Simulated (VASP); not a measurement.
# HfPRu (P-62m) in VASP: relaxation of shape and atoms at fixed volume with PBEsol

Aim: the relaxation of shape and atoms at fixed volume of HfPRu with PBEsol.

All numbers are computed with VASP 6.6.1; they aren't measurements. Logs are shortened: lines on timing, memory, paths and dates and some standing lists are left out, and cuts for length are marked.

### 1 The cell of the first run

Symmetry: P-62m, No. 189, hexagonal system. The conventional cell has a = 6.305 Å, b = 6.305 Å, c = 3.714 Å, α = 90.00°, β = 90.00°, γ = 120.00°. Within 3.5 Å of Hf (site symmetry m2m) lie 5 P at 2.62 to 2.65 Å and 6 Ru at 2.83 to 2.94 Å and 4 Hf at 3.28 Å. P (site symmetry -6) has 3 Ru at 2.43 Å and 6 Hf at 2.65 Å within 3.2 Å. P (site symmetry -62m) has 6 Ru at 2.42 Å and 3 Hf at 2.62 Å within 3.2 Å. Ru (site symmetry m2m) has 4 P at 2.42 to 2.43 Å and 2 Ru at 2.68 Å and 6 Hf at 2.83 to 2.94 Å within 3.2 Å.

### 2 Relaxation of shape and atoms at fixed volume, PBEsol (14.21 Å³/atom)

INCAR reads:

```
SYSTEM = HfPRu
PREC = Accurate
ENCUT = 600
EDIFF = 1E-7
ISMEAR = 0
SIGMA = 0.1
LREAL = .FALSE.
LASPH = .TRUE.
NELM = 100
ALGO = Normal
ISIF = 4
LWAVE = .FALSE.
LCHARG = .FALSE.
GGA = PS
IBRION = 2
NSW = 50
EDIFFG = -0.01
```

KPOINTS reads:

```
regular mesh
0
G
  6 6 10
  0 0 0
```

POSCAR reads:

```
HfPRu
1.0
    6.3053768734      0.0000000000      0.0000000000
   -3.1526884367      5.4606165528      0.0000000000
    0.0000000000      0.0000000000      3.7135684816
Hf P Ru
3 3 3
Direct
    0.0000000000      0.5838601837      0.5000000000
    0.4161398163      0.4161398163      0.5000000000
    0.5838601837      0.0000000000      0.5000000000
    0.6666666667      0.3333333333      0.0000000000
    0.3333333333      0.6666666667      0.0000000000
    0.0000000000      0.0000000000      0.5000000000
    0.2455919636      0.0000000000      0.0000000000
    0.7544080364      0.7544080364      0.0000000000
    0.0000000000      0.2455919636      0.0000000000
```

Potentials or basis: VASP PAW PBE potentials, release 64 (Hf_pv, P, Ru_pv).

On the command line:

```sh
$ cat potpaw_PBE.64/Hf_pv/POTCAR potpaw_PBE.64/P/POTCAR potpaw_PBE.64/Ru_pv/POTCAR > POTCAR
$ mpirun -np 1 vasp_std > vasp.out
```

OUTCAR:

```text
SYSTEM = HfPRu
   PREC = Accurate
   ENCUT = 600
   EDIFF = 1E-7
   ISMEAR = 0
   LREAL = .FALSE.
   LASPH = .TRUE.
   NELM = 100
   ISIF = 4
   GGA = PS
   IBRION = 2
   NSW = 50
   EDIFFG = -0.01

 ion  position               nearest neighbor table
   1  0.000  0.584  0.500-   6 2.62   5 2.65   5 2.65   4 2.65   4 2.65   9 2.83   9 2.83   8 2.94
                             8 2.94   7 2.94   7 2.94   2 3.28   2 3.28   3 3.28   3 3.28
   2  0.416  0.416  0.500-   6 2.62   4 2.65   4 2.65   5 2.65   5 2.65   8 2.83   8 2.83   9 2.94
                             9 2.94   7 2.94   7 2.94   1 3.28   1 3.28   3 3.28   3 3.28
   3  0.584  0.000  0.500-   6 2.62   4 2.65   4 2.65   5 2.65   5 2.65   7 2.83   7 2.83   9 2.94
                             8 2.94   8 2.94   9 2.94   2 3.28   1 3.28   2 3.28   1 3.28
   4  0.667  0.333  0.000-   9 2.43   7 2.43   8 2.43   3 2.65   3 2.65   1 2.65   1 2.65   2 2.65
                             2 2.65
   5  0.333  0.667  0.000-   7 2.43   9 2.43   8 2.43   1 2.65   1 2.65   3 2.65   3 2.65   2 2.65
                             2 2.65
   6  0.000  0.000  0.500-   7 2.42   7 2.42   9 2.42   8 2.42   8 2.42   9 2.42   3 2.62   2 2.62
                             1 2.62
   7  0.246  0.000  0.000-   6 2.42   6 2.42   5 2.43   4 2.43   9 2.68   8 2.68   3 2.83   3 2.83
                             1 2.94   2 2.94   1 2.94   2 2.94
   8  0.754  0.754  0.000-   6 2.42   6 2.42   5 2.43   4 2.43   7 2.68   9 2.68   2 2.83   2 2.83
                             1 2.94   1 2.94   3 2.94   3 2.94
   9  0.000  0.246  0.000-   6 2.42   6 2.42   4 2.43   5 2.43   7 2.68   8 2.68   1 2.83   1 2.83
                             2 2.94   2 2.94   3 2.94   3 2.94

  LATTYP: Found a hexagonal cell.
 ALAT       =     6.3053768734
 C/A-ratio  =     0.5889526600

  Lattice vectors:

 A1 = (   6.3053768734,   0.0000000000,   0.0000000000)
 A2 = (  -3.1526884367,   5.4606165528,   0.0000000000)
 A3 = (   0.0000000000,   0.0000000000,   3.7135684816)

Analysis of symmetry for initial positions (statically):
=====================================================================
 Subroutine PRICEL returns:
 Original cell was already a primitive cell.

 Routine SETGRP: Setting up the symmetry group for a
 hexagonal supercell.

 Subroutine GETGRP returns: Found 12 space group operations
 (whereof 12 operations were pure point group operations)
 out of a pool of 24 trial point group operations.

The static configuration has the point symmetry D_3h.

Analysis of symmetry for dynamics (positions and initial velocities):
=====================================================================
 Subroutine PRICEL returns:
 Original cell was already a primitive cell.

 Routine SETGRP: Setting up the symmetry group for a
 hexagonal supercell.

[... 125 lines left out ...]
   ISYM   =      2    0-nonsym 1-usesym 2-fastsym
   POTIM  = 0.5000    time-step for ionic-motion
   TEBEG  =    0.0;   TEEND  =   0.0 temperature during run
   PSTRESS=    0.0 pullay stress
   NELECT =      87.0000    total number of electrons
   NUPDOWN=      -1.0000    fix difference up-down
   EMIN   =  10.00;   EMAX   =-10.00  energy-range for DOS
   EFERMI =   0.00;   METHOD = LEGACY
   ISMEAR =     0;   SIGMA  =   0.10  broadening in eV -4-tet -1-fermi 0-gaus
   EFERMI_NEDOS =   21; number of points for ismear=-14 and -15
   IALGO  =     38    algorithm
   IMIX   =      4    mixing-type and parameters
     AMIX     =   0.40;   BMIX     =  1.00
     AMIX_MAG =   1.60;   BMIX_MAG =  1.00
  volume/ion in A,a.u.               =      14.21        95.87
  Fermi-wavevector in a.u.,A,eV,Ry     =   1.439903  2.721022 28.209234  2.073320
  Thomas-Fermi vector in A             =   2.558707
   LORBIT       =      0    0 simple, 1 ext, 2 COOP (PROOUT), +10 PAW based schemes
   GGA     = PS    functional components
   LHFCALC =     F    Hartree Fock is set to
   AEXX    =    0.0000 exact exchange contribution
   IVDW    =     0    specifies the selected vdW correction
   LEPSILON=     F    determine dielectric tensor
   LRPA    =     F    only Hartree local field effects (RPA)
 conjugate gradient relaxation of ions
 non-spin polarized calculation
 Gauss-broadening in eV      SIGMA  =   0.10
  energy-cutoff  :      600.00
  volume of cell :      127.86
 maximum number of plane-waves:      4311
   NGX = 25   NGY = 25   NGZ = 15

--------------------------------------- Ionic step        1  -------------------------------------------

 number of electron      86.9999992 magnetization

 Free energy of the ion-electron system (eV)
  ---------------------------------------------------
  ext. energy  EPLUGINS =         0.00000000
  ---------------------------------------------------
  free energy    TOTEN  =       -89.59775756 eV

  energy without entropy =      -89.56404145  energy(sigma->0) =      -89.58089951

------------------------ aborting loop because EDIFF is reached ----------------------------------------

  FORCE on cell =-STRESS in cart. coord.  units (eV):
  Direction    XX          YY          ZZ          XY          YZ          ZX
  --------------------------------------------------------------------------------------
  -------------------------------------------------------------------------------------
  Total        5.9318473      5.9318473      5.6060539      0.0000000      0.0000000      0.0000000
  in kB       74.3286725     74.3286725     70.2463367      0.0000000      0.0000000      0.0000000
  external PRESSURE =      72.9678939 kB  Pullay stress =       0.0000000 kB
[... 73 lines left out ...]
--------------------------------------- Ionic step        3  -------------------------------------------

 number of electron      86.9999993 magnetization

 Free energy of the ion-electron system (eV)
  ---------------------------------------------------
  ext. energy  EPLUGINS =         0.00000000
  ---------------------------------------------------
  free energy    TOTEN  =       -89.59833344 eV

  energy without entropy =      -89.56447248  energy(sigma->0) =      -89.58140296

 E-fermi :  10.4575     XC(G=0): -13.0626

 val. band max:       10.4405968006   @ k =   0.0000   0.0000   0.1000
 cond. band min:      10.4601086783   @ k =   0.5000  -0.0000   0.3000
 fundamental gap:      0.0195118778
 Fermi energy:        10.4574534301

 k-point     1 :       0.0000    0.0000    0.0000
  band No.  band energies     occupation
      1     -32.7105      2.00000
      2     -32.4493      2.00000
      3     -32.4493      2.00000
      4     -32.2561      2.00000
      5     -32.2561      2.00000
      6     -32.2079      2.00000
[... 1309 lines left out ...]
     51      12.9750      0.00000
     52      13.8407      0.00000

 [... further k-points ...]
[... 5 lines left out ...]
  --------------------------------------------------------------------------------------
  -------------------------------------------------------------------------------------
  Total        5.8050197      5.8050197      5.7863664     -0.0000000     -0.0000000      0.0000000
  in kB       72.7394673     72.7394673     72.5057319     -0.0000000     -0.0000000      0.0000000
  external PRESSURE =      72.6615555 kB  Pullay stress =       0.0000000 kB
[... 24 lines left out ...]
  FREE ENERGIE OF THE ION-ELECTRON SYSTEM (eV)
  ---------------------------------------------------
  free  energy   TOTEN  =       -89.5983334393 eV

  energy  without entropy=      -89.5644724764  energy(sigma->0) =      -89.58140296

 reached required accuracy - stopping structural energy minimisation
```

OSZICAR:

```text
N       E                     dE             d eps       ncg     rms          rms(c)
DAV:   1     0.806408546260E+03    0.80641E+03   -0.52973E+04  4368   0.189E+03
DAV:   2    -0.407525566822E+02   -0.84716E+03   -0.82779E+03  4560   0.512E+02
DAV:   3    -0.921446588081E+02   -0.51392E+02   -0.50376E+02  5528   0.103E+02
DAV:   4    -0.934623327352E+02   -0.13177E+01   -0.13059E+01  5268   0.144E+01
[... 24 lines left out ...]
DAV:   2    -0.895983738513E+02   -0.28291E-03   -0.39923E-03  4540   0.384E-01    0.608E-02
DAV:   3    -0.895983408260E+02    0.33025E-04   -0.13661E-04  5476   0.566E-02    0.265E-02
DAV:   4    -0.895983354251E+02    0.54009E-05   -0.39964E-05  5308   0.302E-02    0.175E-02
DAV:   5    -0.895983335350E+02    0.18900E-05   -0.97997E-06  5208   0.157E-02    0.791E-03
DAV:   6    -0.895983334393E+02    0.95737E-07   -0.97583E-07  4776   0.417E-03
   3 F= -.89598333E+02 E0= -.89581403E+02  d E =-.575878E-03
```

CONTCAR:

```text
HfPRu
   1.00000000000000
     6.3077959619362147   -0.0000000000000000    0.0000000000000000
    -3.1538979809681074    5.4627115449263952   -0.0000000000000000
     0.0000000000000000    0.0000000000000000    3.7107206633176442
  Hf              P               Ru
     3     3     3
Direct
     1.0000000000000000    0.5836963142220740    0.5000000000000000
     0.4163036857779260    0.4163036857779260    0.5000000000000000
     0.5836963142220740    0.0000000000000000    0.5000000000000000
     0.6666666667000030    0.3333333332999970    0.0000000000000000
     0.3333333332999970    0.6666666667000030    0.0000000000000000
     0.0000000000000000    0.0000000000000000    0.5000000000000000
     0.2460550690539197    0.0000000000000000    0.0000000000000000
     0.7539449309460803    0.7539449309460803    0.0000000000000000
     0.0000000000000000    0.2460550690539197    0.0000000000000000

  0.00000000E+00  0.00000000E+00  0.00000000E+00
  0.00000000E+00  0.00000000E+00  0.00000000E+00
  0.00000000E+00  0.00000000E+00  0.00000000E+00
  0.00000000E+00  0.00000000E+00  0.00000000E+00
  0.00000000E+00  0.00000000E+00  0.00000000E+00
  0.00000000E+00  0.00000000E+00  0.00000000E+00
  0.00000000E+00  0.00000000E+00  0.00000000E+00
  0.00000000E+00  0.00000000E+00  0.00000000E+00
  0.00000000E+00  0.00000000E+00  0.00000000E+00
```

It took 13 min on 1 thread of Intel Xeon 8259CL, shared host; peak memory 0.47 GiB.

What came out:

* Free energy: -89.5983 eV
* Energy gained by relaxing: 0.1 meV/atom
* Ionic steps: 3
* Pressure after relaxing: 7.3 GPa
* Largest force after relaxing: 0.007 eV/Å
* Band gap on the k mesh: zero (an odd number of electrons rules out a gap without spin polarisation)

Forces on the atoms (eV/Å):
```
Hf   0.003 -0.006  0.000
Hf   0.003  0.006  0.000
Hf  -0.007  0.000  0.000
P    0.000  0.000  0.000
P    0.000  0.000  0.000
P    0.000  0.000  0.000
Ru  -0.004  0.000  0.000
Ru   0.002  0.004  0.000
Ru   0.002 -0.004  0.000
```

The path:
```tsv
step	energy change (eV)	largest force (eV/Å)	pressure (GPa)	volume (Å³)
1	0.0000	0.0918	7.30	127.86
2	-0.0004	0.0528	7.25	127.86
3	-0.0006	0.0067	7.27	127.86
```

Final structure:
```cif
data_structure
_symmetry_space_group_name_H-M 'P 1'
_symmetry_Int_Tables_number 1
_cell_length_a 6.3078
_cell_length_b 6.3078
_cell_length_c 3.7107
_cell_angle_alpha 90.000
_cell_angle_beta 90.000
_cell_angle_gamma 120.000
_cell_volume 127.86
loop_
_atom_site_label
_atom_site_type_symbol
_atom_site_fract_x
_atom_site_fract_y
_atom_site_fract_z
_atom_site_occupancy
Hf1 Hf 0.00000 0.58370 0.50000 1
Hf2 Hf 0.41630 0.41630 0.50000 1
Hf3 Hf 0.58370 0.00000 0.50000 1
P1 P 0.66667 0.33333 0.00000 1
P2 P 0.33333 0.66667 0.00000 1
P3 P 0.00000 0.00000 0.50000 1
Ru1 Ru 0.24605 0.00000 0.00000 1
Ru2 Ru 0.75394 0.75394 0.00000 1
Ru3 Ru 0.00000 0.24606 0.00000 1
```

Caveat: the PAW data sets were made with another functional, which shifts forces and pressure a little; spin-orbit coupling is left out, which moves the levels of the heavy elements.
